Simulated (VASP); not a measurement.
# The defect Ni_Mg in MgH2 (P4_2/mnm), part 5 of 11

How easily does the defect Ni_Mg form in MgH2 (P4_2/mnm)? The host is relaxed first, then a supercell is run with and without the defect. The start is a computed cell from the Materials Project.

VASP 6.6.1, plane waves and PAW; the level of theory is named at each step.

So far. Step 2 (Relaxing the host crystal): The run ended after 3 ionic steps, 0.001 eV below its first step, once forces and stress met EDIFFG = -0.02. Step 4 (The supercell without the defect): The perfect cell has a gap of 3.75 eV on this mesh, with its valence-band top at -0.417 eV, and charged states follow.

## (5) Reference Mg

This step: PBEsol; plane waves and PAW (Mg) (VASP 6.6.1).

System of this step: Mg. Symmetry: P6_3/mmc, No. 194, hexagonal system. Conventional cell: a = 3.210 Å, b = 3.210 Å, c = 5.213 Å, α = 90.00°, β = 90.00°, γ = 120.00°. Nearest to Mg lie 12 Mg at 3.20 to 3.21 Å.

The reference for Mg is its crystal, relaxed at the cutoff of the large cell.

Input file INCAR:

```
SYSTEM = Mg
PREC = Normal
ENCUT = 300
EDIFF = 1E-05
NELM = 120
ISMEAR = 1
SIGMA = 0.1
LREAL = Auto
ALGO = Fast
GGA = PS
NBANDS = 8
LORBIT = 11
LWAVE = .FALSE.
LCHARG = .FALSE.
IBRION = 2
NSW = 25
ISIF = 3
EDIFFG = -0.02
POTIM = 0.4
```

Input file POSCAR:

```
Mg
1.0
    3.2100000000      0.0000000000      0.0000000000
   -1.6050000000      2.7799415461      0.0000000000
    0.0000000000      0.0000000000      5.2130400000
Mg
2
Direct
    0.0000000000      0.0000000000      0.0000000000
    0.3333333333      0.6666666667      0.5000000000
```

Input file KPOINTS:

```
Automatic mesh
0
Gamma
10 10 5
0 0 0
```

PAW data sets: Mg (PBE family, release 64).

The run is started by

```
export OMP_NUM_THREADS=5
mpirun -np 1 vasp_std
```

Output:

```text
[banner, memory and clock lines left out]
running    1 mpi-ranks, on    1 nodes
 distrk:  each k-point on    1 cores,    1 groups
 distr:  one band on    1 cores,    1 groups
 Offloading initialized ...    1 GPUs detected
 POSCAR found type information on POSCAR Mg
 POSCAR found :  1 types and       2 ions
|                                                                             |
|               ----> ADVICE to this user running VASP <----                  |
|                                                                             |
|     You have a (more or less) 'small supercell' and for smaller cells       |
|     it is recommended to use the reciprocal-space projection scheme!        |
|     The real-space optimization is not efficient for small cells and it     |
|     is also less accurate ...                                               |
|     Therefore, set LREAL=.FALSE. in the INCAR file.                         |
|                                                                             |

 [... a notice as in an earlier step ...]

 LDA part: xc-table for (Slater+PW92), standard interpolation
 POSCAR, INCAR and KPOINTS ok, starting setup
 FFT: planning ... GRIDC
 FFT: planning ... GRID_SOFT
 FFT: planning ... GRID
 WAVECAR not read
 entering main loop
       N       E                     dE             d eps       ncg     rms          rms(c)
DAV:   1    -0.180820213339E+01   -0.18082E+01   -0.10849E+03   688   0.218E+02
DAV:   2    -0.344135665966E+01   -0.16332E+01   -0.15658E+01   912   0.175E+01
DAV:   3    -0.344923615792E+01   -0.78795E-02   -0.78759E-02   856   0.161E+00
DAV:   4    -0.344925490630E+01   -0.18748E-04   -0.18748E-04  1024   0.694E-02
DAV:   5    -0.344925498700E+01   -0.80694E-07   -0.80692E-07   896   0.314E-03    0.964E-01
RMM:   6    -0.343887543149E+01    0.10380E-01   -0.52547E-04   672   0.159E-01    0.614E-01
RMM:   7    -0.342926009598E+01    0.96153E-02   -0.23639E-03   672   0.318E-01    0.319E-02
RMM:   8    -0.342927405089E+01   -0.13955E-04   -0.90169E-05   672   0.685E-02    0.642E-03
RMM:   9    -0.342927408524E+01   -0.34349E-07   -0.63755E-06   531   0.182E-02
   1 F= -.34292741E+01 E0= -.34285052E+01  d E =-.342927E+01
 curvature:   0.00 expect dE= 0.000E+00 dE for cont linesearch  0.000E+00
 trial: gam= 0.00000 g(F)=  0.275E-45 g(S)=  0.792E-02 ort = 0.000E+00 (trialstep = 0.100E+01)
 search vector abs. value=  0.792E-02
 bond charge predicted
       N       E                     dE             d eps       ncg     rms          rms(c)
DAV:   1    -0.343553031146E+01   -0.62563E-02   -0.16445E-02   888   0.594E-01    0.515E-02
RMM:   2    -0.343548325814E+01    0.47053E-04   -0.75612E-05   633   0.548E-02    0.320E-02
RMM:   3    -0.343544926964E+01    0.33989E-04   -0.99666E-06   523   0.170E-02    0.185E-03
RMM:   4    -0.343544911325E+01    0.15639E-06   -0.54614E-07   373   0.504E-03
   2 F= -.34354491E+01 E0= -.34347421E+01  d E =-.617503E-02
[...]
3 F= -.34378704E+01 E0= -.34375316E+01  d E =-.859635E-02
[...]
4 F= -.34403018E+01 E0= -.34404008E+01  d E =-.243137E-02
[...]
5 F= -.34403020E+01 E0= -.34404006E+01  d E =-.243155E-02
 curvature:  -0.81 expect dE=-0.140E-02 dE for cont linesearch -0.164E-08
 trial: gam= 0.03510 g(F)=  0.133E-43 g(S)=  0.172E-02 ort =-0.318E-05 (trialstep = 0.124E+01)
 search vector abs. value=  0.173E-02
 bond charge predicted
       N       E                     dE             d eps       ncg     rms          rms(c)
DAV:   1    -0.344160950706E+01   -0.13075E-02   -0.54718E-03   864   0.348E-01    0.233E-02
RMM:   2    -0.344159755790E+01    0.11949E-04   -0.21103E-05   536   0.288E-02    0.147E-02
RMM:   3    -0.344158637590E+01    0.11182E-04   -0.17910E-06   372   0.803E-03    0.757E-04
RMM:   4    -0.344158640117E+01   -0.25268E-07   -0.83950E-08   250   0.258E-03
   6 F= -.34415864E+01 E0= -.34416524E+01  d E =-.128441E-02
 trial-energy change:   -0.001284  1 .order   -0.001296   -0.002145   -0.000448
 step:   1.5729(harm=  1.5729)  dis= 0.00000  next Energy=    -3.441657 (dE=-0.136E-02)
 reached required accuracy - stopping structural energy minimisation
```

It took 2.5 min on 1 × NVIDIA H100 80GB HBM3, 81559 MiB with 1 MPI rank of AMD EPYC 7R13 (Zen 3), card shared with another run, shared host; peak memory 1.6 GiB.

From OUTCAR (step 5):

```text
   k-points           NKPTS =     42   k-points in BZ     NKDIM =     42   number of bands    NBANDS=      8

   ENCUT  =  300.0 eV  22.05 Ry    4.70 a.u.   4.53  4.53  7.36*2*pi/ulx,y,z

   NELECT =       4.0000    total number of electrons

 E-fermi :   2.7506

 k-point     1 :       0.0000    0.0000    0.0000
  band No.  band energies     occupation
      1      -4.3165      2.00000
      2       0.8308      2.00000
      3       1.1890      2.00000
      4      14.0997      0.00000
      5      14.0997      0.00000
      6      14.3375      0.00000
      7      14.3375      0.00000
      8      14.3985      0.00000

  Total        0.0381080      0.0381080      0.0354625     -0.0000000     -0.0000000      0.0000000
  in kB        1.3601530      1.3601530      1.2657310     -0.0000000     -0.0000000      0.0000000
  external PRESSURE =       1.3286790 kB  Pullay stress =       0.0000000 kB

 POSITION                                       TOTAL-FORCE (eV/Angst)
 -----------------------------------------------------------------------------------
      0.00000      0.00000     -0.00000         0.000000      0.000000      0.000000
     -0.00000      1.81281      2.62878         0.000000      0.000000     -0.000000
 -----------------------------------------------------------------------------------
    total drift:                               -0.000011      0.000006      0.000000

  FREE ENERGIE OF THE ION-ELECTRON SYSTEM (eV)
  ---------------------------------------------------
  free  energy   TOTEN  =        -3.4415864012 eV

  energy  without entropy=       -3.4417843201  energy(sigma->0) =       -3.44165237

[... 1 part as in an earlier step ...]

[... 15 further parts left out ...]
```

The k-mesh is coarse for a metal. The run keeps the 24 symmetry operations of its start, so it cannot find a distortion of lower symmetry.

Relaxation path:

| step | energy less that of the first step (eV) | largest force (eV/Å) | pressure (GPa) | volume (Å³) |
| --- | --- | --- | --- | --- |
| 1 | 0.0000 | 0.0000 | -1.16 | 46.52 |
| 2 | -0.0062 | 0.0000 | -0.49 | 45.61 |
| 3 | -0.0086 | 0.0000 | 0.45 | 44.52 |
| 4 | -0.0110 | 0.0000 | 0.61 | 44.35 |
| 5 | -0.0110 | 0.0000 | 0.61 | 44.35 |
| 6 | -0.0123 | 0.0000 | 0.13 | 44.89 |

| conventional cell, symmetrised | before | after | change |
| --- | --- | --- | --- |
| a (Å) | 3.210 | 3.140 | -2.2 % |
| b (Å) | 3.210 | 3.140 | -2.2 % |
| c (Å) | 5.213 | 5.258 | +0.9 % |
| volume (Å³/atom) | 23.26 | 22.44 | -3.5 % |

The relaxed structure:

```xyz
2
Lattice="3.1399 0.0000 0.0000 -1.5699 2.7192 0.0000 0.0000 0.0000 5.2576" Properties=species:S:1:pos:R:3 pbc="T T T"
Mg    0.0000    0.0000    0.0000
Mg    0.0000    1.8128    2.6288
```

This step gave:

```yaml
electronic_cycles: 27
electrons: 4
free_energy_toten: -3.442 eV
energy_at_zero_smearing: -3.442 eV
fermi_energy: 2.751 eV
labelled_metallic_from_the_levels_on_this_mesh: yes
```

The run ended after 6 ionic steps, 0.012 eV below its first step, once forces and stress met EDIFFG = -0.02.

The edges of the cell as typed change unequally, by -2.2 to +0.9 %. In a metal that hangs on the k mesh, which was not refined here; the energy is less touched by it than the shape.

Energy at zero smearing: -3.44165 eV.

## (6) Reference Ni

This step: PBEsol, spin-polarised from a ferromagnetic start (one magnetic atom a cell); plane waves and PAW (Ni) (VASP 6.6.1).

System of this step: Ni. The structure is cubic, space group Fm-3m (No. 225). The conventional cell has a = 3.520 Å, b = 3.520 Å, c = 3.520 Å, α = 90.00°, β = 90.00°, γ = 90.00°. Ni has 12 Ni at 2.49 Å nearest.

The reference for Ni is its crystal, relaxed at the cutoff of the large cell.

INCAR: that of step 5 with these lines changed.

```diff
@@ -1,2 +1,2 @@
-SYSTEM = Mg
+SYSTEM = Ni
 PREC = Normal
@@ -10,3 +10,6 @@
 GGA = PS
-NBANDS = 8
+NBANDS = 12
+ISPIN = 2
+MAGMOM = 0.7
+LMAXMIX = 4
 LORBIT = 11
```

Input file POSCAR:

```
Ni
1.0
    0.0000000000      1.7600000000      1.7600000000
    1.7600000000      0.0000000000      1.7600000000
    1.7600000000      1.7600000000      0.0000000000
Ni
1
Direct
    0.0000000000      0.0000000000      0.0000000000
```

Input file KPOINTS:

```
Automatic mesh
0
Gamma
13 13 13
0 0 0
```

PAW data sets: Ni (PBE family, release 64).

Output:

```text
[banner, memory and clock lines left out]
running    1 mpi-ranks, on    1 nodes
 distrk:  each k-point on    1 cores,    1 groups
 distr:  one band on    1 cores,    1 groups
 Offloading initialized ...    1 GPUs detected
 POSCAR found type information on POSCAR Ni
 POSCAR found :  1 types and       1 ions
 [... a notice as in an earlier step ...]

 [... a notice as in an earlier step ...]

 LDA part: xc-table for (Slater+PW92), standard interpolation
 POSCAR, INCAR and KPOINTS ok, starting setup
 FFT: planning ... GRIDC
 FFT: planning ... GRID_SOFT
 FFT: planning ... GRID
 WAVECAR not read
 entering main loop
       N       E                     dE             d eps       ncg     rms          rms(c)
DAV:   1     0.173771546649E+02    0.17377E+02   -0.32776E+03  4524   0.695E+02
DAV:   2    -0.682173699603E+01   -0.24199E+02   -0.22592E+02  4384   0.125E+02
DAV:   3    -0.732901706841E+01   -0.50728E+00   -0.50533E+00  4604   0.204E+01
DAV:   4    -0.733188207572E+01   -0.28650E-02   -0.28646E-02  4652   0.134E+00
DAV:   5    -0.733192749369E+01   -0.45418E-04   -0.45417E-04  4708   0.163E-01    0.104E+01
RMM:   6    -0.651568527087E+01    0.81624E+00   -0.30252E+00  4032   0.216E+01    0.660E+00
RMM:   7    -0.615524848609E+01    0.36044E+00   -0.45372E-01  4032   0.845E+00    0.210E+00
RMM:   8    -0.613289905684E+01    0.22349E-01   -0.66025E-03  4151   0.658E-01    0.906E-01
RMM:   9    -0.613068864214E+01    0.22104E-02   -0.74685E-04  4138   0.280E-01    0.230E-01
RMM:  10    -0.613005209553E+01    0.63655E-03   -0.33962E-04  4035   0.237E-01    0.412E-02
RMM:  11    -0.613002520141E+01    0.26894E-04   -0.62302E-05  3898   0.690E-02    0.365E-02
RMM:  12    -0.613002544666E+01   -0.24524E-06   -0.85880E-06  3048   0.222E-02
   1 F= -.61300254E+01 E0= -.61300295E+01  d E =-.613003E+01  mag=     0.6287
 curvature:   0.00 expect dE= 0.000E+00 dE for cont linesearch  0.000E+00
 trial: gam= 0.00000 g(F)=  0.463E-61 g(S)=  0.599E-01 ort = 0.000E+00 (trialstep = 0.100E+01)
 search vector abs. value=  0.599E-01
 bond charge predicted
       N       E                     dE             d eps       ncg     rms          rms(c)
DAV:   1    -0.737943576996E+01   -0.12494E+01   -0.16449E+01  4872   0.536E+01    0.950E+00
RMM:   2    -0.644958073750E+01    0.92986E+00   -0.22318E+00  4032   0.191E+01    0.468E+00
RMM:   3    -0.617360644351E+01    0.27597E+00   -0.33044E-01  4032   0.723E+00    0.178E+00
RMM:   4    -0.614443574800E+01    0.29171E-01   -0.53402E-03  4056   0.664E-01    0.670E-01
RMM:   5    -0.613949177894E+01    0.49440E-02   -0.24146E-03  4040   0.577E-01    0.310E-01
RMM:   6    -0.613953472661E+01   -0.42948E-04   -0.96368E-04  4058   0.364E-01    0.111E-01
RMM:   7    -0.613954976338E+01   -0.15037E-04   -0.17247E-04  4016   0.888E-02    0.412E-02
RMM:   8    -0.613954796107E+01    0.18023E-05   -0.19422E-05  3316   0.338E-02
   2 F= -.61395480E+01 E0= -.61395833E+01  d E =-.952251E-02  mag=     0.6208
 trial-energy change:   -0.009523  1 .order   -0.009342   -0.059893    0.041208
 step:   0.5950(harm=  0.5924)  dis= 0.00000  next Energy=    -6.147881 (dE=-0.179E-01)
 bond charge predicted
       N       E                     dE             d eps       ncg     rms          rms(c)
DAV:   1    -0.635916473083E+01   -0.21961E+00   -0.28343E+00  5020   0.237E+01    0.390E+00
RMM:   2    -0.621468254579E+01    0.14448E+00   -0.38742E-01  4032   0.761E+00    0.216E+00
RMM:   3    -0.615370517513E+01    0.60977E-01   -0.56227E-02  4032   0.300E+00    0.741E-01
RMM:   4    -0.614876170941E+01    0.49435E-02   -0.11728E-03  4049   0.314E-01    0.335E-01
RMM:   5    -0.614842940069E+01    0.33231E-03   -0.45876E-04  4047   0.237E-01    0.884E-02
RMM:   6    -0.614836750354E+01    0.61897E-04   -0.12844E-04  4172   0.100E-01    0.442E-02
RMM:   7    -0.614836753372E+01   -0.30183E-07   -0.23399E-05  3398   0.460E-02
   3 F= -.61483675E+01 E0= -.61483835E+01  d E =-.183421E-01  mag=     0.6237
 curvature:  -0.30 expect dE=-0.604E-05 dE for cont linesearch -0.604E-05
 trial: gam=-0.01811 g(F)=  0.188E-63 g(S)=  0.204E-04 ort = 0.110E-02 (trialstep = 0.919E+00)
 search vector abs. value=  0.703E-08
 reached required accuracy - stopping structural energy minimisation
```

Wall time 10 min (1 × NVIDIA H100 80GB HBM3, 81559 MiB with 1 MPI rank); peak memory 1.6 GiB.

Parts of OUTCAR (step 6):

```text
   k-points           NKPTS =     84   k-points in BZ     NKDIM =     84   number of bands    NBANDS=     12

   ENCUT  =  300.0 eV  22.05 Ry    4.70 a.u.   3.52  3.52  3.52*2*pi/ulx,y,z

   NELECT =      10.0000    total number of electrons

 E-fermi :   9.8982

 spin component 1
 k-point     1 :       0.0000    0.0000    0.0000
  band No.  band energies     occupation
    ...
      2       7.3443      1.00000
      3       7.3443      1.00000
      4       7.3443      1.00000
      5       8.5882      1.00000
      6       8.5882      1.00000
      7      33.9859      0.00000
      8      38.2033      0.00000
      9      38.2034      0.00000
     10      38.2034      0.00000
     11      41.3169      0.00000
    ...

 k-point     2 :       0.0769    0.0000    0.0000
  band No.  band energies     occupation
    ...
      2       7.2801      1.00000
      3       7.3988      1.00000
      4       7.3988      1.00000
      5       8.5654      1.00000
      6       8.5654      1.00000
      7      33.1885      0.00000
      8      35.9125      0.00000
      9      37.7142      0.00000
     10      37.7147      0.00000
     11      42.0589      0.00000
    ...

  Total       -0.0132672     -0.0132672     -0.0132672      0.0000000      0.0000000     -0.0000000
  in kB       -2.0493637     -2.0493637     -2.0493637      0.0000000      0.0000000     -0.0000000
  external PRESSURE =      -2.0493637 kB  Pullay stress =       0.0000000 kB

 POSITION                                       TOTAL-FORCE (eV/Angst)
 -----------------------------------------------------------------------------------
      0.00000      0.00000      0.00000         0.000000     -0.000000      0.000000
 -----------------------------------------------------------------------------------
    total drift:                               -0.000000     -0.000000     -0.000000

  FREE ENERGIE OF THE ION-ELECTRON SYSTEM (eV)
  ---------------------------------------------------
  free  energy   TOTEN  =        -6.1483675337 eV

  energy  without entropy=       -6.1484153413  energy(sigma->0) =       -6.14838347

 magnetization (x)
# of ion       s       p       d       tot
------------------------------------------
    1       -0.005  -0.022   0.657   0.629

[... 1 part as in an earlier step ...]

[... 20 further parts left out ...]
```

CONTCAR:

```
Ni
    1.000000000000000
     0.0000000000000000    1.7309327189751886    1.7309327189751886
     1.7309327189751886    0.0000000000000000    1.7309327189751886
     1.7309327189751886    1.7309327189751886   -0.0000000000000000
  Ni
     1
Direct
     0.0000000000000000    0.0000000000000000    0.0000000000000000
```

The cell holds one magnetic atom, so no antiferromagnetic order fits into it. LASPH is off, so gradient terms of the non-spherical density inside the spheres are left out; for open d or f shells this can shift gaps and moments. The run keeps the 48 symmetry operations of its start, so it cannot find a distortion of lower symmetry.

Step by step:

| step | energy less that of the first step (eV) | largest force (eV/Å) | pressure (GPa) | volume (Å³) |
| --- | --- | --- | --- | --- |
| 1 | 0.0000 | 0.0000 | -10.57 | 10.90 |
| 2 | -0.0095 | 0.0000 | 7.91 | 10.02 |
| 3 | -0.0183 | 0.0000 | -0.20 | 10.37 |

| conventional cell, symmetrised | before | after | change |
| --- | --- | --- | --- |
| a (Å) | 3.520 | 3.462 | -1.7 % |
| b (Å) | 3.520 | 3.462 | -1.7 % |
| c (Å) | 3.520 | 3.462 | -1.7 % |
| volume (Å³/atom) | 10.90 | 10.37 | -4.9 % |

Final coordinates:

```xyz
1
Lattice="0.0000 1.7309 1.7309 1.7309 0.0000 1.7309 1.7309 1.7309 0.0000" Properties=species:S:1:pos:R:3 pbc="T T T"
Ni    0.0000    0.0000    0.0000
```

Numbers from this step:

* electrons: 10
* free energy (TOTEN): -6.148 eV
* Fermi energy: 9.898 eV
* moment of the cell, from the last line of the log: 0.6237 μB

Spin moment in the PAW sphere by atom:

| atom | spin moment in the PAW sphere (μB) |
| --- | --- |
| Ni1 | 0.629 |

The run ended after 3 ionic steps, 0.018 eV below its first step, once forces and stress met EDIFFG = -0.02.

Energy at zero smearing: -6.14838 eV.

(Part 5 of 11 ends here.)

[Lines on the potential files, build, host, timing and source positions are cut from VASP's logs without a mark.]

[Logs are printed without paths, hosts, clocks, repeated set-up lines and the standing remarks that a program may print on its own settings, such as how far it seeks lower states.]

[Hosts, paths, dates, database ids (printed as entryN), source tags and the programs' standing remarks are cut or masked in the printed files.]

[In band tables of VASP the shares of atoms and orbitals are scaled to a sum of 1 inside the atoms' spheres.]

[Runs that stopped without an error message from VASP are left out.]
